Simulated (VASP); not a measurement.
A run of VASP 6.6.1:

Contents of INCAR:

```
ALGO     = Normal         # electronic algorithm
EDIFF    = 1E-6           # SCF threshold, eV
ENCUT    = 520            # plane-wave cutoff, eV
GGA      = PS             # functional
ISIF     = 2              # what is computed and relaxed
ISMEAR   = 0              # smearing method
LASPH    = True           # aspherical terms in the spheres
LCHARG   = False          # write CHGCAR
LREAL    = False          # projectors in reciprocal space
LWAVE    = False          # write WAVECAR
NBANDS   = 36             # bands
NELM     = 100            # most SCF steps
PREC     = Accurate       # precision mode
SIGMA    = 0.2            # smearing width, eV
```

Contents of KPOINTS:

```
k-points
0
Gamma
  5 5 5
```

Contents of POSCAR:

```
Sn3Bi
1.0
    0.0000000000      3.8490170000      3.8490170000
    3.8490170000      0.0000000000      3.8490170000
    3.8490170000      3.8490170000      0.0000000000
Sn Bi
3 1
Direct
    0.0000000000      0.0000000000      0.0000000000
    0.2500000000      0.2500000000      0.2500000000
    0.7500000000      0.7500000000      0.7500000000
    0.5000000000      0.5000000000      0.5000000000
```

Potentials or basis: VASP PAW PBE potentials, release 64 (Sn_d, Bi_d).

Command:

```sh
$ cat potpaw_PBE.64/Sn_d/POTCAR potpaw_PBE.64/Bi_d/POTCAR > POTCAR
$ mpirun -np 1 vasp_std > vasp.out
```

Hardware: 1 thread of AMD EPYC 9R45 (Zen 5) (shared host).

**Question.** How long does it take, and how much memory?

**Answer.** Wall time 21 s on 1 thread of AMD EPYC 9R45 (Zen 5), on a shared host, peak memory 0.21 GiB. Counts: scf iterations 11, k points 10.
